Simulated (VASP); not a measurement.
Set up this calculation in VASP 6.6.1, as the native input.

- Task: single point
- Functional: PBEsol
- Potentials or basis: VASP PAW PBE potentials, release 64 (Ga_d, Ir)
- Cutoff: 520 eV
- k mesh: 12 × 12 × 12
- Occupations: fermi-dirac, width 0.05 eV
- Spin: no spin polarisation
- Dipole correction: no
- Further INCAR settings: ALGO = Normal; EDIFF = 1e-06; NBANDS = 18

The structure of GaIr lies in POSCAR:

```
GaIr
1.0
    3.0340400000      0.0000000000      0.0000000000
    0.0000000000      3.0340400000      0.0000000000
    0.0000000000      0.0000000000      3.0040000000
Ga Ir
1 1
Direct
    0.0000000000      0.0000000000      0.0000000000
    0.5000000000      0.5000000000      0.5000000000
```

This cell differs from its parent crystal: equal xx and yy strain of +1 %.

The input as run:

INCAR

```
SYSTEM = GaIr
ALGO     = Normal         ! electronic algorithm
EDIFF    = 1E-6           ! SCF threshold, eV
ENCUT    = 520            ! plane-wave cutoff, eV
GGA      = PS             ! functional
ISIF     = 2              ! what is computed and relaxed
ISMEAR   = -1             ! smearing method
LASPH    = .True.         ! aspherical terms in the spheres
LCHARG   = .False.        ! write CHGCAR
LREAL    = .False.        ! projectors in reciprocal space
LWAVE    = .False.        ! write WAVECAR
NBANDS   = 18             ! bands
NELM     = 80             ! most SCF steps
PREC     = Accurate       ! precision mode
SIGMA    = 0.05           ! smearing width, eV
```

KPOINTS

```
k-points
0
Gamma
  12 12 12
  0 0 0
```

Potentials or basis: VASP PAW PBE potentials, release 64 (Ga_d, Ir).

Run with:

```sh
$ cat potpaw_PBE.64/Ga_d/POTCAR potpaw_PBE.64/Ir/POTCAR > POTCAR
$ mpirun -np 1 vasp_std > vasp.out
```

It gave:

The pressure is -0.4 GPa and the band gap on the k mesh is zero (bands 11 and 12 overlap by 0.82 eV).

Caveat: the cell differs from its parent crystal (equal xx and yy strain of +1 %); the PAW data sets were made with another functional, which shifts forces and pressure a little; spin-orbit coupling is left out, which moves the levels of the heavy elements.

It took 47 s on 1 thread of Intel(R) Xeon(R) 6975P-C (Granite Rapids), with other jobs on the host, peak memory 0.22 GiB.
